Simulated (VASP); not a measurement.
# SnBr2 (P-3m1): band edges, masses and strain, part 7 of 11

The runs below take SnBr2 at its given cell and follow the band edges through several levels. The start is a computed cell from the Materials Project.

VASP 6.6.1, plane waves and PAW; the level of theory is named at each step.

So far, least gap on mesh and path (eV): step 3 (bands on a dense mesh, PBEsol) 1.75; step 5 (bands with spin-orbit coupling, PBEsol, spin-orbit coupling) 1.70; step 8 (bands on the mesh of the strain series, PBEsol) 1.75; step 10 (bands of the strained cell, strain hydrostatic -0.5 %, PBEsol) 1.76.

### Step 12. Bands of the strained cell, strain hydrostatic 0.5 %

Level of this step: PBEsol; plane waves and PAW (Sn_d, Br) (VASP).

INCAR

```
SYSTEM = SnBr2
PREC = Accurate
ENCUT = 400
EDIFF = 1E-06
NELM = 100
ISMEAR = 0
SIGMA = 0.02
LREAL = .FALSE.
ALGO = Normal
GGA = PS
NBANDS = 27
LORBIT = 11
LWAVE = .FALSE.
LCHARG = .FALSE.
KPAR = 4
ISIF = 2
```

POSCAR

```
SnBr2
1.0
    4.3514588530      0.0000000000      0.0000000000
   -2.1757294265      3.7684739094      0.0000000000
    0.0000000000      0.0000000000      6.5927045250
Sn Br
1 2
Direct
    0.0000000000      0.0000000000      0.5000000000
    0.6666666670      0.3333333330      0.2537018498
    0.3333333330      0.6666666670      0.7462981502
```

KPOINTS

```
Automatic mesh
0
Gamma
8 8 4
0 0 0
```

KPOINTS_OPT

```
Line mode
16
Line-mode
Reciprocal
  0.00000000   0.00000000   0.00000000 GAMMA
  0.50000000   0.00000000   0.00000000 M

  0.50000000   0.00000000   0.00000000 M
  0.33333333   0.33333333   0.00000000 K

  0.33333333   0.33333333   0.00000000 K
  0.00000000   0.00000000   0.00000000 GAMMA

  0.00000000   0.00000000   0.00000000 GAMMA
  0.00000000   0.00000000   0.50000000 A

  0.00000000   0.00000000   0.50000000 A
  0.50000000   0.00000000   0.50000000 L

  0.50000000   0.00000000   0.50000000 L
  0.33333333   0.33333333   0.50000000 H

  0.33333333   0.33333333   0.50000000 H
  0.00000000   0.00000000   0.50000000 A

  0.50000000   0.00000000   0.50000000 L
  0.50000000   0.00000000   0.00000000 M

  0.33333333   0.33333333   0.00000000 K
  0.33333333   0.33333333   0.50000000 H
```

The projector-augmented-wave data sets are Sn_d and Br (PBE family, release 64).

Run with:

```
$ mpirun -np 4 vasp_std
```

Log:

```text
[... set-up lines as in an earlier step ...]
 entering main loop
       N       E                     dE             d eps       ncg     rms          rms(c)
DAV:   1     0.218480605480E+03    0.21848E+03   -0.10921E+04  1938   0.913E+02
DAV:   2     0.190853377159E+02   -0.19940E+03   -0.18579E+03  2005   0.270E+02
DAV:   3    -0.947248671692E+01   -0.28558E+02   -0.28130E+02  2279   0.979E+01
DAV:   4    -0.104006834830E+02   -0.92820E+00   -0.92659E+00  2310   0.201E+01
[...]
DAV:  10    -0.101425724623E+02   -0.12485E-03   -0.27412E-04  2115   0.794E-02    0.402E-02
DAV:  11    -0.101426170150E+02   -0.44553E-04   -0.87118E-05  2229   0.503E-02    0.100E-02
DAV:  12    -0.101426168379E+02    0.17712E-06   -0.88040E-06  2317   0.163E-02
   1 F= -.10142617E+02 E0= -.10142617E+02  d E =-.289904E-11
 Start KPOINTS_OPT (optional k-point list driver)
k-point batch [1-35\144]
       N       E                     dE             ncg
DAV:   1    -0.149456746757E+04   -0.20549E+05     1941
DAV:   2    -0.839853075520E+04   -0.69040E+04     2019
DAV:   3    -0.939981657979E+04   -0.10013E+04     2310
DAV:   4    -0.943302191227E+04   -0.33205E+02     2352
DAV:   5    -0.943371907229E+04   -0.69716E+00     2653
DAV:   6    -0.943373788182E+04   -0.18810E-01     2391
DAV:   7    -0.943373912163E+04   -0.12398E-02     2929
DAV:   8    -0.943373912719E+04   -0.55636E-05     2048
DAV:   9    -0.943373912742E+04   -0.22505E-06     1721
[...]
k-point batch [141-144\144]
       N       E                     dE             ncg
DAV:   1     0.209898155119E+05   -0.31879E+04      222
DAV:   2     0.201979134706E+05   -0.79190E+03      248
DAV:   3     0.200892799290E+05   -0.10863E+03      261
DAV:   4     0.200858199357E+05   -0.34600E+01      237
DAV:   5     0.200857465763E+05   -0.73359E-01      280
DAV:   6     0.200857435295E+05   -0.30468E-02      256
DAV:   7     0.200857432904E+05   -0.23907E-03      344
DAV:   8     0.200857432896E+05   -0.75335E-06      248
```

Wall time 23 s (4 MPI ranks of Intel Xeon 6975P-C (Granite Rapids), shared host); peak memory 0.97 GiB.

From OUTCAR (step 12):

```text
  Total       -0.3824892     -0.3824892     -0.1129596      0.0000000     -0.0000000      0.0000000
  in kB       -5.6684682     -5.6684682     -1.6740557      0.0000000     -0.0000000      0.0000000
  external PRESSURE =      -4.3369974 kB  Pullay stress =       0.0000000 kB

 POSITION                                       TOTAL-FORCE (eV/Angst)
 -----------------------------------------------------------------------------------
      0.00000      0.00000      3.29635         0.000000      0.000000      0.000000
      2.17573      1.25616      1.67258        -0.000000     -0.000000      0.000067
     -0.00000      2.51232      4.92012         0.000000      0.000000     -0.000067
 -----------------------------------------------------------------------------------
    total drift:                               -0.000000     -0.000000      0.000000

  FREE ENERGIE OF THE ION-ELECTRON SYSTEM (eV)
  ---------------------------------------------------
  free  energy   TOTEN  =       -10.1426168379 eV

  energy  without entropy=      -10.1426168379  energy(sigma->0) =      -10.14261684

[... 2 parts as in an earlier step ...]

[... 1 further part left out ...]
[key lines of the parts left out:]
E-fermi :   1.1581
```

The electronic bands at the labelled points (eV, zero at the valence-band top; v1 is the highest filled band, c1 the lowest empty one):

| point | v4 | v3 | v2 | v1 | c1 | c2 | c3 | c4 |
| --- | --- | --- | --- | --- | --- | --- | --- | --- |
| Γ | -1.82 | -1.82 | -1.37 | -1.18 | 1.95 | 3.45 | 3.45 | 6.54 |
| 0.47 of the way | -2.45 | -1.63 | -1.47 | -0.30 | 2.57 | 3.46 | 3.80 | 6.50 |
| M | -2.75 | -1.84 | -1.66 | -0.50 | 2.72 | 4.05 | 4.68 | 5.64 |
| 0.53 of the way | -2.75 | -2.00 | -1.89 | -0.36 | 3.41 | 4.12 | 4.58 | 6.06 |
| K | -2.92 | -2.04 | -2.04 | -0.31 | 4.15 | 4.15 | 4.38 | 6.67 |
| 0.47 of the way | -2.18 | -2.07 | -1.52 | -0.23 | 3.22 | 3.31 | 4.10 | 6.52 |
| Γ | -1.82 | -1.82 | -1.37 | -1.18 | 1.95 | 3.45 | 3.45 | 6.54 |
| 0.47 of the way | -1.87 | -1.77 | -1.77 | -0.67 | 1.86 | 3.40 | 3.40 | 6.84 |
| A | -1.95 | -1.74 | -1.74 | -0.35 | 1.74 | 3.34 | 3.34 | 7.55 |
| 0.47 of the way | -2.15 | -1.97 | -1.75 | -0.36 | 2.68 | 3.78 | 3.83 | 6.58 |
| L | -2.35 | -1.85 | -1.77 | -0.63 | 2.93 | 4.22 | 4.28 | 6.23 |
| 0.47 of the way | -2.71 | -1.71 | -1.61 | -0.31 | 3.25 | 3.94 | 4.23 | 6.67 |
| H | -3.13 | -1.57 | -1.57 | 0.00 | 3.61 | 3.61 | 4.27 | 7.73 |
| 0.47 of the way | -2.35 | -1.78 | -1.76 | -0.27 | 3.07 | 3.68 | 4.12 | 6.61 |
| A | -1.95 | -1.74 | -1.74 | -0.35 | 1.74 | 3.34 | 3.34 | 7.55 |
| jump to L | -2.35 | -1.85 | -1.77 | -0.63 | 2.93 | 4.22 | 4.28 | 6.23 |
| 0.47 of the way | -2.57 | -1.76 | -1.71 | -0.62 | 2.85 | 4.17 | 4.42 | 5.96 |
| M | -2.75 | -1.84 | -1.66 | -0.50 | 2.72 | 4.05 | 4.68 | 5.64 |
| jump to K | -2.92 | -2.04 | -2.04 | -0.31 | 4.15 | 4.15 | 4.38 | 6.67 |
| 0.53 of the way | -3.04 | -1.77 | -1.77 | -0.14 | 3.84 | 3.84 | 4.32 | 7.05 |
| H | -3.13 | -1.57 | -1.57 | 0.00 | 3.61 | 3.61 | 4.27 | 7.73 |

Of the projections kept (Sn, Br), the largest for each band there; the rest of the weight can lie on other orbitals:

```
point       v4       v3       v2       v1       c1       c2       c3       c4
    Γ  Br 0.97  Br 0.97  Br 0.95  Br 0.68  Sn 0.79  Sn 0.80  Sn 0.80  Br 0.55
    M  Br 0.87  Br 0.96  Br 0.97  Br 0.67  Sn 0.67  Sn 0.68  Sn 0.53  Br 0.63
    K  Br 0.81  Br 0.98  Br 0.98  Br 0.68  Sn 0.53  Sn 0.53  Sn 0.61  Br 0.76
    Γ  Br 0.97  Br 0.97  Br 0.95  Br 0.68  Sn 0.79  Sn 0.80  Sn 0.80  Br 0.55
    A  Br 0.91  Br 0.97  Br 0.97  Br 0.72  Sn 0.82  Sn 0.81  Sn 0.81  Br 0.59
    L  Br 0.85  Br 0.97  Br 0.96  Br 0.68  Sn 0.55  Sn 0.63  Sn 0.65  Br 0.59
```

Between step 8 and this run (strain hydrostatic 0.5 %) the value for the least gap on mesh and path moves from 1.75 eV to 1.74 eV.

### Step 13. Strained cell, atoms relaxed, strain along x -0.5 %

INCAR: that of step 12 with these lines changed.

```diff
@@ -10,3 +10,3 @@
 GGA = PS
-NBANDS = 27
+NBANDS = 20
 LORBIT = 11
@@ -15,2 +15,5 @@
 KPAR = 4
+IBRION = 2
+NSW = 30
 ISIF = 2
+EDIFFG = -0.003
```

POSCAR

```
SnBr2
1.0
    4.3081607550      0.0000000000      0.0000000000
   -2.1540803775      3.7497252830      0.0000000000
    0.0000000000      0.0000000000      6.5599050000
Sn Br
1 2
Direct
    0.0000000000      0.0000000000      0.5000000000
    0.6666666670      0.3333333330      0.2505099440
    0.3333333330      0.6666666670      0.7494900560
```

KPOINTS is that of step 12.

Run with:

```
$ mpirun -np 4 vasp_std
```

Log:

```text
[... set-up lines as in an earlier step ...]
 entering main loop
       N       E                     dE             d eps       ncg     rms          rms(c)
DAV:   1     0.216851968908E+03    0.21685E+03   -0.11631E+04  3136   0.125E+03
DAV:   2     0.151374739911E+02   -0.20171E+03   -0.19413E+03  3556   0.321E+02
DAV:   3    -0.959912238635E+01   -0.24737E+02   -0.24449E+02  3772   0.114E+02
DAV:   4    -0.103927773479E+02   -0.79365E+00   -0.79219E+00  3616   0.242E+01
[...]
DAV:  11    -0.101465728853E+02   -0.37542E-04   -0.70724E-05  3604   0.564E-02    0.627E-03
DAV:  12    -0.101465744713E+02   -0.15860E-05   -0.85312E-06  3728   0.185E-02    0.348E-03
DAV:  13    -0.101465747933E+02   -0.32200E-06   -0.58501E-07  2564   0.451E-03
   1 F= -.10146575E+02 E0= -.10146575E+02  d E =-.101466E+02
[... from here on, the cycles between the ionic steps are left out ...]
   2 F= -.10146642E+02 E0= -.10146642E+02  d E =-.671174E-04
   3 F= -.10146764E+02 E0= -.10146764E+02  d E =-.188866E-03
   4 F= -.10146660E+02 E0= -.10146660E+02  d E =-.855797E-04
   5 F= -.10146781E+02 E0= -.10146781E+02  d E =-.206222E-03
   6 F= -.10146781E+02 E0= -.10146781E+02  d E =-.206372E-03
   7 F= -.10146783E+02 E0= -.10146783E+02  d E =-.166542E-05
 trial-energy change:   -0.000002  1 .order   -0.000001   -0.000002   -0.000001
 step:   4.5644(harm=  4.5644)  dis= 0.00066  next Energy=   -10.146783 (dE=-0.221E-05)
 reached required accuracy - stopping structural energy minimisation
```

Run time: 33 s. Hardware: 4 MPI ranks; peak memory 1.1 GiB; 2.1 min of CPU time.

Parts of OUTCAR (step 13):

```text
  Total       -0.1822474     -0.2525472     -0.0858403      0.0000000     -0.0107989      0.0000000
  in kB       -2.7553902     -3.8182485     -1.2978153      0.0000000     -0.1632681      0.0000000
  external PRESSURE =      -2.6238180 kB  Pullay stress =       0.0000000 kB

 POSITION                                       TOTAL-FORCE (eV/Angst)
 -----------------------------------------------------------------------------------
      2.15408      3.74973      3.27995         0.000000      0.000000      0.000000
      2.15408      1.25341      1.63669         0.000000      0.001716      0.000641
     -0.00000      2.49632      4.92321        -0.000000     -0.001716     -0.000641
 -----------------------------------------------------------------------------------
    total drift:                               -0.000000      0.000000      0.000000

  FREE ENERGIE OF THE ION-ELECTRON SYSTEM (eV)
  ---------------------------------------------------
  free  energy   TOTEN  =       -10.1467828309 eV

  energy  without entropy=      -10.1467828309  energy(sigma->0) =      -10.14678283

[... 1 part as in an earlier step ...]

[... 3 further parts left out ...]
[key lines of the parts left out:]
E-fermi :   1.3519
```

The run keeps the 4 symmetry operations of its start, so it cannot find a distortion of lower symmetry.

The steps of the relaxation:

```
step  energy less that of the first step (eV)  largest force (eV/Å)
   1                                   0.0000                0.0275
   2                                  -0.0001                0.0226
   3                                  -0.0002                0.0087
   4                                  -0.0001                0.0213
   5                                  -0.0002                0.0032
   6                                  -0.0002                0.0032
   7                                  -0.0002                0.0018
```

Final coordinates:

```cif
data_structure
_symmetry_space_group_name_H-M 'P 1'
_symmetry_Int_Tables_number 1
_cell_length_a 4.3082
_cell_length_b 4.3244
_cell_length_c 6.5599
_cell_angle_alpha 90.000
_cell_angle_beta 90.000
_cell_angle_gamma 119.876
_cell_volume 105.97
loop_
_atom_site_label
_atom_site_type_symbol
_atom_site_fract_x
_atom_site_fract_y
_atom_site_fract_z
_atom_site_occupancy
Sn1 Sn 0.00000 0.00000 0.50000 1
Br2 Br 0.66713 0.33427 0.24950 1
Br3 Br 0.33287 0.66573 0.75050 1
```

First to last step the energy falls by 0.000 eV; the largest move, 0.007 Å, is that of Br3 and 1 other atom alike.

### Step 14. Bands of the strained cell, strain along x -0.5 %

INCAR: that of step 13 with these lines changed.

```diff
@@ -10,3 +10,3 @@
 GGA = PS
-NBANDS = 20
+NBANDS = 27
 LORBIT = 11
@@ -15,5 +15,2 @@
 KPAR = 4
-IBRION = 2
-NSW = 30
 ISIF = 2
-EDIFFG = -0.003
```

POSCAR

```
SnBr2
1.0
    4.3081607550      0.0000000000      0.0000000000
   -2.1540803775      3.7497252830      0.0000000000
    0.0000000000      0.0000000000      6.5599050000
Sn Br
1 2
Direct
    0.0000000000      0.0000000000      0.5000000000
    0.6671334489      0.3342668968      0.2494993101
    0.3328665511      0.6657331032      0.7505006899
```

KPOINTS is that of step 13.

KPOINTS_OPT

```
Line mode
16
Line-mode
Reciprocal
  0.00000000   0.00000000   0.00000000 GAMMA
 -0.66500417   0.33250208   0.00000000 X

 -0.66500417   0.33250208   0.00000000 X
 -0.50000000   0.00000000   0.00000000 S

 -0.50000000   0.00000000   0.00000000 S
 -0.50000000   0.00000000   0.50000000 R

 -0.50000000   0.00000000   0.50000000 R
 -0.66500417   0.33250208   0.50000000 A

 -0.66500417   0.33250208   0.50000000 A
  0.00000000   0.00000000   0.50000000 Z

  0.00000000   0.00000000   0.50000000 Z
  0.00000000   0.00000000   0.00000000 GAMMA

  0.00000000   0.00000000   0.00000000 GAMMA
  0.00000000  -0.50000000   0.00000000 Y

  0.00000000  -0.50000000   0.00000000 Y
 -0.33499583  -0.33250208   0.00000000 X1

 -0.33499583  -0.33250208   0.00000000 X1
 -0.33499583  -0.33250208   0.50000000 A1

 -0.33499583  -0.33250208   0.50000000 A1
  0.00000000  -0.50000000   0.50000000 T

  0.00000000  -0.50000000   0.50000000 T
  0.00000000  -0.50000000   0.00000000 Y

  0.00000000   0.00000000   0.50000000 Z
  0.00000000  -0.50000000   0.50000000 T
```

Run with:

```
$ mpirun -np 4 vasp_std
```

Log:

```text
[... set-up lines as in an earlier step ...]
 entering main loop
       N       E                     dE             d eps       ncg     rms          rms(c)
DAV:   1     0.220796097223E+03    0.22080E+03   -0.10827E+04  4387   0.924E+02
DAV:   2     0.196666681984E+02   -0.20113E+03   -0.18634E+03  4505   0.280E+02
DAV:   3    -0.943927720455E+01   -0.29106E+02   -0.28704E+02  5079   0.983E+01
DAV:   4    -0.103952540516E+02   -0.95598E+00   -0.95469E+00  5145   0.204E+01
[...]
DAV:  10    -0.101467427641E+02   -0.11628E-03   -0.26507E-04  4803   0.792E-02    0.399E-02
DAV:  11    -0.101467824722E+02   -0.39708E-04   -0.82600E-05  4978   0.496E-02    0.107E-02
DAV:  12    -0.101467821236E+02    0.34868E-06   -0.86308E-06  5232   0.163E-02
   1 F= -.10146782E+02 E0= -.10146782E+02  d E =-.662996E-19
 Start KPOINTS_OPT (optional k-point list driver)
k-point batch [1-78\192]
       N       E                     dE             ncg
DAV:   1    -0.276116610557E+04   -0.52012E+05     4395
DAV:   2    -0.183933384936E+05   -0.15632E+05     4528
DAV:   3    -0.206660140107E+05   -0.22727E+04     5171
DAV:   4    -0.207428005545E+05   -0.76787E+02     5088
DAV:   5    -0.207443979622E+05   -0.15974E+01     5961
DAV:   6    -0.207444433107E+05   -0.45349E-01     5303
DAV:   7    -0.207444466296E+05   -0.33189E-02     6594
DAV:   8    -0.207444466423E+05   -0.12665E-04     4574
DAV:   9    -0.207444466426E+05   -0.35348E-06     3970
[...]
k-point batch [157-192\192]
       N       E                     dE             ncg
DAV:   1     0.303786481967E+05   -0.23677E+05     2027
DAV:   2     0.232061814058E+05   -0.71725E+04     2102
DAV:   3     0.221763020316E+05   -0.10299E+04     2379
DAV:   4     0.221418997145E+05   -0.34402E+02     2333
DAV:   5     0.221411883535E+05   -0.71136E+00     2588
DAV:   6     0.221411648081E+05   -0.23545E-01     2446
DAV:   7     0.221411630853E+05   -0.17228E-02     3060
DAV:   8     0.221411630784E+05   -0.69276E-05     2118
DAV:   9     0.221411630783E+05   -0.14731E-06     1815
```

Run time: 34 s. Hardware: 4 MPI ranks; peak memory 1.3 GiB; 2.2 min of CPU time.

Parts of OUTCAR (step 14):

```text
  Total       -0.1826079     -0.2512195     -0.0853355      0.0000000     -0.0098446      0.0000000
  in kB       -2.7608393     -3.7981752     -1.2901838      0.0000000     -0.1488397      0.0000000
  external PRESSURE =      -2.6163994 kB  Pullay stress =       0.0000000 kB

 POSITION                                       TOTAL-FORCE (eV/Angst)
 -----------------------------------------------------------------------------------
      0.00000      0.00000      3.27995         0.000000      0.000000      0.000000
      2.15408      1.25341      1.63669        -0.000000      0.002172      0.001384
     -0.00000      2.49632      4.92321         0.000000     -0.002172     -0.001384
 -----------------------------------------------------------------------------------
    total drift:                               -0.000000     -0.000000      0.000000

  FREE ENERGIE OF THE ION-ELECTRON SYSTEM (eV)
  ---------------------------------------------------
  free  energy   TOTEN  =       -10.1467821236 eV

  energy  without entropy=      -10.1467821236  energy(sigma->0) =      -10.14678212

[... 1 part as in an earlier step ...]

[... 2 further parts left out ...]
[key lines of the parts left out:]
E-fermi :   1.3564
```

Electronic bands along the path, in eV, zero at the valence-band top; v1 is the highest filled band, c1 the lowest empty one:

| point | v4 | v3 | v2 | v1 | c1 | c2 | c3 | c4 |
| --- | --- | --- | --- | --- | --- | --- | --- | --- |
| Γ | -1.83 | -1.82 | -1.42 | -1.17 | 1.99 | 3.48 | 3.49 | 6.65 |
| 0.47 of the way | -2.08 | -2.03 | -1.51 | -0.22 | 3.07 | 3.17 | 3.99 | 6.56 |
| X | -2.96 | -2.13 | -2.12 | -0.35 | 4.12 | 4.13 | 4.43 | 6.70 |
| 0.47 of the way | -2.81 | -2.05 | -1.96 | -0.38 | 3.39 | 4.09 | 4.58 | 6.01 |
| S | -2.84 | -1.92 | -1.68 | -0.50 | 2.70 | 4.01 | 4.67 | 5.56 |
| 0.53 of the way | -2.64 | -1.79 | -1.76 | -0.65 | 2.84 | 4.15 | 4.37 | 5.89 |
| R | -2.40 | -1.89 | -1.82 | -0.66 | 2.92 | 4.15 | 4.27 | 6.17 |
| 0.47 of the way | -2.76 | -1.74 | -1.64 | -0.33 | 3.22 | 3.90 | 4.20 | 6.64 |
| A | -3.20 | -1.60 | -1.59 | 0.00 | 3.52 | 3.54 | 4.30 | 7.71 |
| 0.53 of the way | -2.27 | -1.89 | -1.80 | -0.28 | 2.95 | 3.62 | 4.05 | 6.59 |
| Z | -1.94 | -1.73 | -1.72 | -0.28 | 1.76 | 3.36 | 3.38 | 7.45 |
| 0.47 of the way | -1.92 | -1.76 | -1.75 | -0.56 | 1.87 | 3.41 | 3.43 | 7.00 |
| Γ | -1.83 | -1.82 | -1.42 | -1.17 | 1.99 | 3.48 | 3.49 | 6.65 |
| 0.47 of the way | -2.44 | -1.62 | -1.51 | -0.28 | 2.61 | 3.45 | 3.82 | 6.46 |
| Y | -2.83 | -1.91 | -1.66 | -0.48 | 2.72 | 4.03 | 4.66 | 5.55 |
| 0.47 of the way | -2.83 | -1.99 | -1.94 | -0.38 | 3.29 | 4.09 | 4.59 | 5.92 |
| X1 | -2.96 | -2.13 | -2.12 | -0.35 | 4.12 | 4.13 | 4.43 | 6.70 |
| 0.47 of the way | -3.07 | -1.87 | -1.87 | -0.19 | 3.84 | 3.86 | 4.37 | 6.99 |
| A1 | -3.20 | -1.60 | -1.59 | 0.00 | 3.52 | 3.54 | 4.30 | 7.71 |
| 0.47 of the way | -2.84 | -1.71 | -1.62 | -0.24 | 3.31 | 3.82 | 4.22 | 6.79 |
| T | -2.41 | -1.87 | -1.82 | -0.65 | 2.95 | 4.16 | 4.28 | 6.16 |
| 0.53 of the way | -2.70 | -1.77 | -1.75 | -0.61 | 2.84 | 4.14 | 4.42 | 5.82 |
| Y | -2.83 | -1.91 | -1.66 | -0.48 | 2.72 | 4.03 | 4.66 | 5.55 |
| jump to Z | -1.94 | -1.73 | -1.72 | -0.28 | 1.76 | 3.36 | 3.38 | 7.45 |
| 0.53 of the way | -2.26 | -1.99 | -1.78 | -0.39 | 2.82 | 3.92 | 3.95 | 6.45 |
| T | -2.41 | -1.87 | -1.82 | -0.65 | 2.95 | 4.16 | 4.28 | 6.16 |

Of the projections kept (Sn, Br), the largest for each band there; the rest of the weight can lie on other orbitals:

```
point       v4       v3       v2       v1       c1       c2       c3       c4
    Γ  Br 0.97  Br 0.97  Br 0.95  Br 0.68  Sn 0.77  Sn 0.80  Sn 0.81  Br 0.55
    X  Br 0.81  Br 0.97  Br 0.97  Br 0.68  Sn 0.52  Sn 0.52  Sn 0.61  Br 0.77
    S  Br 0.87  Br 0.96  Br 0.97  Br 0.67  Sn 0.66  Sn 0.68  Sn 0.53  Br 0.62
    R  Br 0.85  Br 0.97  Br 0.95  Br 0.67  Sn 0.54  Sn 0.64  Sn 0.65  Br 0.58
    A  Br 0.82  Br 0.98  Br 0.98  Br 0.70  Sn 0.60  Sn 0.60  Sn 0.63  Br 0.84
    Z  Br 0.91  Br 0.97  Br 0.97  Br 0.72  Sn 0.81  Sn 0.82  Sn 0.82  Br 0.61
```

For the least gap on mesh and path, step 8 gave 1.75 eV; this run, with strain along x -0.5 %, gives 1.76 eV.

(Continued in part 8 of 11.)

[Lines on the potential files, build, host, timing and source positions are cut from VASP's logs without a mark.]

[Logs are printed without paths, hosts, clocks, repeated set-up lines and the standing remarks that a program may print on its own settings, such as how far it seeks lower states.]

[Hosts, paths, dates, database ids (printed as entryN), source tags and the programs' standing remarks are cut or masked in the printed files.]

[In band tables of VASP the shares of atoms and orbitals are scaled to a sum of 1 inside the atoms' spheres.]

[Gaps and slopes under strain along one axis are those of the sampled path and mesh points; where strain splits equal valleys, another of them can be the edge.]
